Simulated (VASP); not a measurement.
**ZrO2 from a squeezed to a stretched cell**

Aim: follow ZrO2 from a squeezed to a stretched cell. The starting structure is a measured crystal structure from the Crystallography Open Database. All runs use LDA. The equilibrium cell comes from relaxations that aren't shown. At each volume, shape and positions are relaxed as far as symmetry leaves them free.

Method: Kohn-Sham DFT with plane waves and PAW; LDA, in VASP 6.6.1.

### 1. The starting structure

The structure is cubic, space group Fm-3m (No. 225). Conventional cell: a = 5.143 Å, b = 5.143 Å, c = 5.143 Å, α = 90.00°, β = 90.00°, γ = 90.00°. Nearest to Zr lie 8 O at 2.23 Å. O has 4 Zr at 2.23 Å nearest. Farther neighbours and most contacts between anions are not listed.

### 2. Relaxation at the equilibrium volume

Input file INCAR:

```
SYSTEM = ZrO2
PREC = Accurate
ENCUT = 560
EDIFF = 1E-07
NELM = 100
ISMEAR = 0
SIGMA = 0.03
LREAL = .FALSE.
ALGO = Normal
GGA = CA
NBANDS = 18
LASPH = .TRUE.
LORBIT = 11
LWAVE = .FALSE.
LCHARG = .FALSE.
KPAR = 4
IBRION = 2
NSW = 50
ISIF = 4
EDIFFG = -0.003
```

Input file POSCAR:

```
ZrO2
1.0
    0.0000000000      2.5154643801      2.5154643801
    2.5154643801      0.0000000000      2.5154643801
    2.5154643801      2.5154643801      0.0000000000
Zr O
1 2
Direct
    0.0000000000      0.0000000000      0.0000000000
    0.2500000000      0.2500000000      0.2500000000
    0.7500000000      0.7500000000      0.7500000000
```

Input file KPOINTS:

```
Automatic mesh
0
Gamma
8 8 8
0 0 0
```

The projector-augmented-wave data sets are Zr_sv and O (LDA family, release 64).

The run is started by

```
$ mpirun -np 4 vasp_std
```

Output:

```text
[banner, memory and clock lines left out]
running    4 mpi-ranks, on    1 nodes
 distrk:  each k-point on    1 cores,    4 groups
 distr:  one band on    1 cores,    1 groups

 POSCAR found type information on POSCAR ZrO
 POSCAR found :  2 types and       3 ions
 LDA part: xc-table for (Slater(with rela. corr.)+CA(PZ))
 , standard interpolation
 POSCAR, INCAR and KPOINTS ok, starting setup
 FFT: planning ... GRIDC
 FFT: planning ... GRID_SOFT
 FFT: planning ... GRID
 WAVECAR not read
 entering main loop
       N       E                     dE             d eps       ncg     rms          rms(c)
DAV:   1     0.191362465411E+03    0.19136E+03   -0.15200E+04  1044   0.145E+03
DAV:   2    -0.280849123784E+02   -0.21945E+03   -0.21375E+03  1258   0.370E+02
DAV:   3    -0.371911850798E+02   -0.91063E+01   -0.90699E+01  1394   0.735E+01
DAV:   4    -0.374912635420E+02   -0.30008E+00   -0.29985E+00  1430   0.105E+01
DAV:   5    -0.374982592941E+02   -0.69958E-02   -0.69956E-02  1308   0.137E+00    0.264E+01
DAV:   6    -0.315283005373E+02    0.59700E+01   -0.24671E+01  1090   0.412E+01    0.970E+00
DAV:   7    -0.314340429320E+02    0.94258E-01   -0.13237E+00  1404   0.841E+00    0.757E+00
DAV:   8    -0.313731616137E+02    0.60881E-01   -0.23523E-01  1084   0.452E+00    0.109E+00
DAV:   9    -0.313687967531E+02    0.43649E-02   -0.29172E-02  1224   0.129E+00    0.478E-01
DAV:  10    -0.313688116621E+02   -0.14909E-04   -0.40408E-03  1108   0.646E-01    0.234E-01
DAV:  11    -0.313687520518E+02    0.59610E-04   -0.93295E-04  1064   0.300E-01    0.943E-02
DAV:  12    -0.313687162915E+02    0.35760E-04   -0.13236E-04  1118   0.103E-01    0.624E-03
DAV:  13    -0.313687163643E+02   -0.72719E-07   -0.29808E-06  1240   0.163E-02    0.456E-03
DAV:  14    -0.313687162684E+02    0.95885E-07   -0.37516E-07  1156   0.465E-03
   1 F= -.31368716E+02 E0= -.31368716E+02  d E =-.313687E+02
 curvature:   0.00 expect dE= 0.000E+00 dE for cont linesearch  0.000E+00
 trial: gam= 0.00000 g(F)=  0.161E-47 g(S)=  0.109E-33 ort = 0.000E+00 (trialstep = 0.100E+01)
 search vector abs. value=  0.100E-09
 reached required accuracy - stopping structural energy minimisation
```

Elapsed: 3.4 s, on 4 MPI ranks of Intel Xeon 6975P-C (Granite Rapids), shared host; peak memory 0.55 GiB.

Lines that name or quote the potential files are left out of all logs, and their timing lines are given in words.

Parts of OUTCAR (step 2):

```text
ion  position               nearest neighbor table
   1  0.000  0.000  0.000-   3 2.18   3 2.18   3 2.18   2 2.18   3 2.18   2 2.18   2 2.18   2 2.18

  LATTYP: Found a face centered cubic cell.
 ALAT       =     5.0309287602

 Subroutine GETGRP returns: Found 48 space group operations
 (whereof 48 operations were pure point group operations)

The static configuration has the point symmetry O_h .

 Found     29 irreducible k-points:

   k-points           NKPTS =     29   k-points in BZ     NKDIM =     29   number of bands    NBANDS=     18

   dimension x,y,z NGX =    28 NGY =   28 NGZ =   28
   dimension x,y,z NGXF=    56 NGYF=   56 NGZF=   56

   ENCUT  =  560.0 eV  41.16 Ry    6.42 a.u.   6.86  6.86  6.86*2*pi/ulx,y,z

   NELECT =      24.0000    total number of electrons

 k-points in reciprocal lattice and weights: Automatic mesh
   0.00000000  0.00000000  0.00000000       0.002
   0.12500000  0.00000000  0.00000000       0.016
   0.25000000  0.00000000  0.00000000       0.016
   0.37500000  0.00000000  0.00000000       0.016
   0.50000000  0.00000000  0.00000000       0.008
   0.12500000  0.12500000  0.00000000       0.012
   0.25000000  0.12500000  0.00000000       0.047
   0.37500000  0.12500000  0.00000000       0.047
   0.50000000  0.12500000  0.00000000       0.047
[...]
-0.37500000  0.50000000  0.12500000       0.023
  -0.25000000  0.50000000  0.25000000       0.012

 average (electrostatic) potential at core
       1 -75.0877       2 -67.2944       3 -67.2944

 E-fermi :   7.5373

 k-point     1 :       0.0000    0.0000    0.0000
  band No.  band energies     occupation
    ...
      8       1.8539      2.00000
      9       1.8539      2.00000
     10       6.7934      2.00000
     11       6.7934      2.00000
     12       6.7934      2.00000
     13      10.6695      0.00000
     14      10.6695      0.00000
     15      13.9959      0.00000
     16      17.1686      0.00000
     17      17.1686      0.00000
    ...

 k-point     2 :       0.1250    0.0000    0.0000
  band No.  band energies     occupation
    ...
      8       2.0124      2.00000
      9       2.3116      2.00000
     10       6.4198      2.00000
     11       6.4900      2.00000
     12       6.4900      2.00000
     13      10.9902      0.00000
     14      10.9902      0.00000
     15      14.4589      0.00000
     16      16.5951      0.00000
     17      16.9170      0.00000
    ...

 k-point     3 :       0.2500    0.0000    0.0000
  band No.  band energies     occupation
    ...
      8       2.3981      2.00000
      9       3.3712      2.00000
     10       5.6764      2.00000
     11       5.9762      2.00000
     12       5.9762      2.00000
     13      11.4454      0.00000
     14      11.4454      0.00000
     15      14.3124      0.00000
     16      16.4528      0.00000
     17      16.4528      0.00000
    ...

  Total       -0.0034171     -0.0034171     -0.0034171     -0.0000000     -0.0000000      0.0000000
  in kB       -0.1719832     -0.1719832     -0.1719832     -0.0000000     -0.0000000      0.0000000
  external PRESSURE =      -0.1719832 kB  Pullay stress =       0.0000000 kB

  energy-cutoff  :      560.00
  volume of cell :       31.83
      direct lattice vectors                 reciprocal lattice vectors
     0.000000000  2.515464380  2.515464380    -0.198770455  0.198770455  0.198770455
     2.515464380  0.000000000  2.515464380     0.198770455 -0.198770455  0.198770455
     2.515464380  2.515464380  0.000000000     0.198770455  0.198770455 -0.198770455

 POSITION                                       TOTAL-FORCE (eV/Angst)
 -----------------------------------------------------------------------------------
      0.00000      0.00000      0.00000         0.000000      0.000000     -0.000000
      1.25773      1.25773      1.25773         0.000000      0.000000     -0.000000
      3.77320      3.77320      3.77320        -0.000000     -0.000000      0.000000
 -----------------------------------------------------------------------------------
    total drift:                                0.000000      0.000000      0.000000

  FREE ENERGIE OF THE ION-ELECTRON SYSTEM (eV)
  ---------------------------------------------------
  free  energy   TOTEN  =       -31.3687162684 eV

  energy  without entropy=      -31.3687162684  energy(sigma->0) =      -31.36871627

 reached required accuracy - stopping structural energy minimisation

 total charge
# of ion       s       p       d       tot
------------------------------------------
    1        2.179   6.063   1.373   9.615
    2        1.552   3.538   0.000   5.090
    3        1.552   3.538   0.000   5.090
--------------------------------------------------
tot          5.283  13.140   1.373  19.796

[... 3 further parts left out ...]
```

CONTCAR:

```
ZrO2
   1.00000000000000
     0.0000000000000000    2.5154643801000001    2.5154643801000001
     2.5154643801000001    0.0000000000000000    2.5154643801000001
     2.5154643801000001    2.5154643801000001    0.0000000000000000
  Zr              O
     1     2
Direct
     0.0000000000000000    0.0000000000000000    0.0000000000000000
     0.2500000000000000    0.2500000000000000    0.2500000000000000
     0.7500000000000000    0.7500000000000000    0.7500000000000000
```

The run keeps the 48 symmetry operations of its start, so it cannot find a distortion of lower symmetry.

The equilibrium volume: 10.611 Å³ an atom and a pressure of -0.02 GPa, and 3.322 eV of gap on the mesh. Further runs on this cell, not shown, give the modes T2g 580.6, T1u 265.8 cm⁻¹.

### 3. Relaxation at 0.96 of the equilibrium volume

INCAR is that of step 2.

Input file POSCAR:

```
ZrO2
1.0
    0.0000000000      2.4814674507      2.4814674507
    2.4814674507      0.0000000000      2.4814674507
    2.4814674507      2.4814674507      0.0000000000
Zr O
1 2
Direct
    0.0000000000      0.0000000000      0.0000000000
    0.2500000000      0.2500000000      0.2500000000
    0.7500000000      0.7500000000      0.7500000000
```

KPOINTS is that of step 2.

The run is started by

```
$ mpirun -np 4 vasp_std
```

Output:

```text
[... set-up lines as in an earlier step ...]
 entering main loop
       N       E                     dE             d eps       ncg     rms          rms(c)
DAV:   1     0.192633092777E+03    0.19263E+03   -0.15250E+04  1044   0.146E+03
DAV:   2    -0.280872874249E+02   -0.22072E+03   -0.21474E+03  1262   0.371E+02
DAV:   3    -0.370877712379E+02   -0.90005E+01   -0.89625E+01  1382   0.731E+01
DAV:   4    -0.373749658839E+02   -0.28719E+00   -0.28699E+00  1424   0.105E+01
[...]
DAV:  12    -0.313196379441E+02    0.18087E-04   -0.78882E-05  1172   0.804E-02    0.114E-02
DAV:  13    -0.313196378683E+02    0.75778E-07   -0.24950E-06  1256   0.148E-02    0.548E-03
DAV:  14    -0.313196377983E+02    0.70017E-07   -0.22015E-07  1032   0.384E-03
   1 F= -.31319638E+02 E0= -.31319638E+02  d E =-.313196E+02
[...]
reached required accuracy - stopping structural energy minimisation
```

Elapsed: 3.2 s, on 4 MPI ranks; peak memory 0.55 GiB.

Parts of OUTCAR (step 3):

```text
  Total        2.2912556      2.2912556      2.2912556      0.0000000     -0.0000000      0.0000000
  in kB      120.1236100    120.1236100    120.1236100      0.0000000     -0.0000000      0.0000000
  external PRESSURE =     120.1236100 kB  Pullay stress =       0.0000000 kB

 POSITION                                       TOTAL-FORCE (eV/Angst)
 -----------------------------------------------------------------------------------
      0.00000      0.00000      0.00000         0.000000     -0.000000      0.000000
      1.24073      1.24073      1.24073         0.000000      0.000000      0.000000
      3.72220      3.72220      3.72220        -0.000000     -0.000000     -0.000000
 -----------------------------------------------------------------------------------
    total drift:                                0.000000      0.000000      0.000000

  FREE ENERGIE OF THE ION-ELECTRON SYSTEM (eV)
  ---------------------------------------------------
  free  energy   TOTEN  =       -31.3196377983 eV

  energy  without entropy=      -31.3196377983  energy(sigma->0) =      -31.31963780

[... 2 parts as in an earlier step ...]

[... 2 further parts left out ...]
[key lines of the parts left out:]
E-fermi :   8.0194
```

0.96 of the equilibrium volume: 10.187 Å³ an atom and a pressure of 12.01 GPa, and 3.426 eV of gap on the mesh. Further runs on this cell, not shown, give the modes T2g 618.3, T1u 311.3 cm⁻¹.

### 4. Relaxation at 1.04 of the equilibrium volume

INCAR is that of step 3.

Input file POSCAR:

```
ZrO2
1.0
    0.0000000000      2.5485663917      2.5485663917
    2.5485663917      0.0000000000      2.5485663917
    2.5485663917      2.5485663917      0.0000000000
Zr O
1 2
Direct
    0.0000000000      0.0000000000      0.0000000000
    0.2500000000      0.2500000000      0.2500000000
    0.7500000000      0.7500000000      0.7500000000
```

KPOINTS is that of step 3.

The run is started by

```
$ mpirun -np 4 vasp_std
```

Output:

```text
[... set-up lines as in an earlier step ...]
 entering main loop
       N       E                     dE             d eps       ncg     rms          rms(c)
DAV:   1     0.195184997259E+03    0.19518E+03   -0.14947E+04  1044   0.144E+03
DAV:   2    -0.281532229487E+02   -0.22334E+03   -0.21812E+03  1304   0.370E+02
DAV:   3    -0.372341476899E+02   -0.90809E+01   -0.90479E+01  1416   0.729E+01
DAV:   4    -0.375360618297E+02   -0.30191E+00   -0.30171E+00  1442   0.102E+01
[...]
DAV:  12    -0.313315276537E+02    0.48692E-04   -0.18918E-04  1090   0.120E-01    0.730E-03
DAV:  13    -0.313315274322E+02    0.22153E-06   -0.32614E-06  1288   0.173E-02    0.365E-03
DAV:  14    -0.313315273485E+02    0.83654E-07   -0.49332E-07  1198   0.514E-03
   1 F= -.31331527E+02 E0= -.31331527E+02  d E =-.313315E+02
[...]
reached required accuracy - stopping structural energy minimisation
```

Elapsed: 3.2 s, on 4 MPI ranks; peak memory 0.54 GiB.

From OUTCAR (step 4):

```text
  Total       -2.0225164     -2.0225164     -2.0225164      0.0000000      0.0000000      0.0000000
  in kB      -97.8779306    -97.8779306    -97.8779306      0.0000000      0.0000000      0.0000000
  external PRESSURE =     -97.8779306 kB  Pullay stress =       0.0000000 kB

 POSITION                                       TOTAL-FORCE (eV/Angst)
 -----------------------------------------------------------------------------------
      0.00000      0.00000      0.00000        -0.000000     -0.000000     -0.000000
      1.27428      1.27428      1.27428         0.000000      0.000000      0.000000
      3.82285      3.82285      3.82285        -0.000000     -0.000000     -0.000000
 -----------------------------------------------------------------------------------
    total drift:                                0.000000      0.000000      0.000000

  FREE ENERGIE OF THE ION-ELECTRON SYSTEM (eV)
  ---------------------------------------------------
  free  energy   TOTEN  =       -31.3315273485 eV

  energy  without entropy=      -31.3315273485  energy(sigma->0) =      -31.33152735

[... 2 parts as in an earlier step ...]

[... 2 further parts left out ...]
[key lines of the parts left out:]
E-fermi :   7.1085
```

1.04 of the equilibrium volume: 11.036 Å³ an atom and a pressure of -9.79 GPa, and 3.219 eV of gap on the mesh. Further runs on this cell, not shown, give the modes T2g 546.8, T1u 220.4 cm⁻¹.

### 5. Relaxation at 0.92 of the equilibrium volume

INCAR is that of step 4.

Input file POSCAR:

```
ZrO2
1.0
    0.0000000000      2.4465125488      2.4465125488
    2.4465125488      0.0000000000      2.4465125488
    2.4465125488      2.4465125488      0.0000000000
Zr O
1 2
Direct
    0.0000000000      0.0000000000      0.0000000000
    0.2500000000      0.2500000000      0.2500000000
    0.7500000000      0.7500000000      0.7500000000
```

KPOINTS is that of step 4.

The run is started by

```
$ mpirun -np 4 vasp_std
```

Output:

```text
[... set-up lines as in an earlier step ...]
 entering main loop
       N       E                     dE             d eps       ncg     rms          rms(c)
DAV:   1     0.202934919148E+03    0.20293E+03   -0.15439E+04  1044   0.147E+03
DAV:   2    -0.269333752486E+02   -0.22987E+03   -0.22401E+03  1266   0.384E+02
DAV:   3    -0.368005252624E+02   -0.98672E+01   -0.98262E+01  1336   0.766E+01
DAV:   4    -0.371607048262E+02   -0.36018E+00   -0.35992E+00  1436   0.116E+01
[...]
DAV:  12    -0.311639576145E+02    0.30821E-05   -0.43990E-05  1330   0.585E-02    0.291E-02
DAV:  13    -0.311639569684E+02    0.64600E-06   -0.14590E-06  1124   0.127E-02    0.729E-03
DAV:  14    -0.311639568932E+02    0.75279E-07   -0.21201E-07   822   0.474E-03
   1 F= -.31163957E+02 E0= -.31163957E+02  d E =-.311640E+02
[...]
reached required accuracy - stopping structural energy minimisation
```

The job ended after 3 s (4 MPI ranks; peak memory 0.54 GiB).

OUTCAR, selected parts (step 5):

```text
  Total        4.9085861      4.9085861      4.9085861      0.0000000      0.0000000     -0.0000000
  in kB      268.5311414    268.5311414    268.5311414      0.0000000      0.0000000     -0.0000000
  external PRESSURE =     268.5311414 kB  Pullay stress =       0.0000000 kB

 POSITION                                       TOTAL-FORCE (eV/Angst)
 -----------------------------------------------------------------------------------
      0.00000      0.00000      0.00000         0.000000      0.000000      0.000000
      1.22326      1.22326      1.22326         0.000000     -0.000000     -0.000000
      3.66977      3.66977      3.66977        -0.000000      0.000000      0.000000
 -----------------------------------------------------------------------------------
    total drift:                                0.000000      0.000000      0.000000

  FREE ENERGIE OF THE ION-ELECTRON SYSTEM (eV)
  ---------------------------------------------------
  free  energy   TOTEN  =       -31.1639568932 eV

  energy  without entropy=      -31.1639568932  energy(sigma->0) =      -31.16395689

[... 2 parts as in an earlier step ...]

[... 2 further parts left out ...]
[key lines of the parts left out:]
E-fermi :   8.6680
```

0.92 of the equilibrium volume: 9.762 Å³ an atom and a pressure of 26.85 GPa, and 3.531 eV of gap on the mesh. Further runs on this cell, not shown, give the modes T2g 658.0, T1u 356.6 cm⁻¹.

### 6. Relaxation at 0.98 of the equilibrium volume

INCAR is that of step 5.

Input file POSCAR:

```
ZrO2
1.0
    0.0000000000      2.4985815601      2.4985815601
    2.4985815601      0.0000000000      2.4985815601
    2.4985815601      2.4985815601      0.0000000000
Zr O
1 2
Direct
    0.0000000000      0.0000000000      0.0000000000
    0.2500000000      0.2500000000      0.2500000000
    0.7500000000      0.7500000000      0.7500000000
```

KPOINTS is that of step 5.

The run is started by

```
$ mpirun -np 4 vasp_std
```

Output:

```text
[... set-up lines as in an earlier step ...]
 entering main loop
       N       E                     dE             d eps       ncg     rms          rms(c)
DAV:   1     0.189031608213E+03    0.18903E+03   -0.15243E+04  1044   0.147E+03
DAV:   2    -0.277097195009E+02   -0.21674E+03   -0.21082E+03  1266   0.369E+02
DAV:   3    -0.371520362305E+02   -0.94423E+01   -0.93988E+01  1402   0.738E+01
DAV:   4    -0.374445026965E+02   -0.29247E+00   -0.29220E+00  1402   0.985E+00
[...]
DAV:  12    -0.313561495138E+02    0.26195E-04   -0.10204E-04  1130   0.913E-02    0.835E-03
DAV:  13    -0.313561495159E+02   -0.21510E-08   -0.26923E-06  1304   0.155E-02    0.473E-03
DAV:  14    -0.313561494418E+02    0.74119E-07   -0.28110E-07  1130   0.408E-03
   1 F= -.31356149E+02 E0= -.31356149E+02  d E =-.313561E+02
[...]
reached required accuracy - stopping structural energy minimisation
```

The job ended after 3 s (4 MPI ranks; peak memory 0.56 GiB).

OUTCAR, selected parts (step 6):

```text
  Total        1.1065955      1.1065955      1.1065955      0.0000000      0.0000000     -0.0000000
  in kB       56.8314722     56.8314722     56.8314722      0.0000000      0.0000000     -0.0000000
  external PRESSURE =      56.8314722 kB  Pullay stress =       0.0000000 kB

 POSITION                                       TOTAL-FORCE (eV/Angst)
 -----------------------------------------------------------------------------------
      0.00000      0.00000      0.00000         0.000000      0.000000     -0.000000
      1.24929      1.24929      1.24929        -0.000000      0.000000     -0.000000
      3.74787      3.74787      3.74787         0.000000     -0.000000      0.000000
 -----------------------------------------------------------------------------------
    total drift:                                0.000000      0.000000      0.000000

  FREE ENERGIE OF THE ION-ELECTRON SYSTEM (eV)
  ---------------------------------------------------
  free  energy   TOTEN  =       -31.3561494418 eV

  energy  without entropy=      -31.3561494418  energy(sigma->0) =      -31.35614944

[... 2 parts as in an earlier step ...]

[... 2 further parts left out ...]
[key lines of the parts left out:]
E-fermi :   7.7726
```

0.98 of the equilibrium volume: 10.399 Å³ an atom and a pressure of 5.68 GPa, and 3.374 eV of gap on the mesh. Further runs on this cell, not shown, give the modes T2g 598.9, T1u 288.4 cm⁻¹.

(Continued in part 2 of 2.)

[Lines on the potential files, build, host, timing and source positions are cut from VASP's logs without a mark.]

[Logs are printed without paths, hosts, clocks, repeated set-up lines and the standing remarks that a program may print on its own settings, such as how far it seeks lower states.]

[Hosts, paths, dates, database ids (printed as entryN), source tags and the programs' standing remarks are cut or masked in the printed files.]
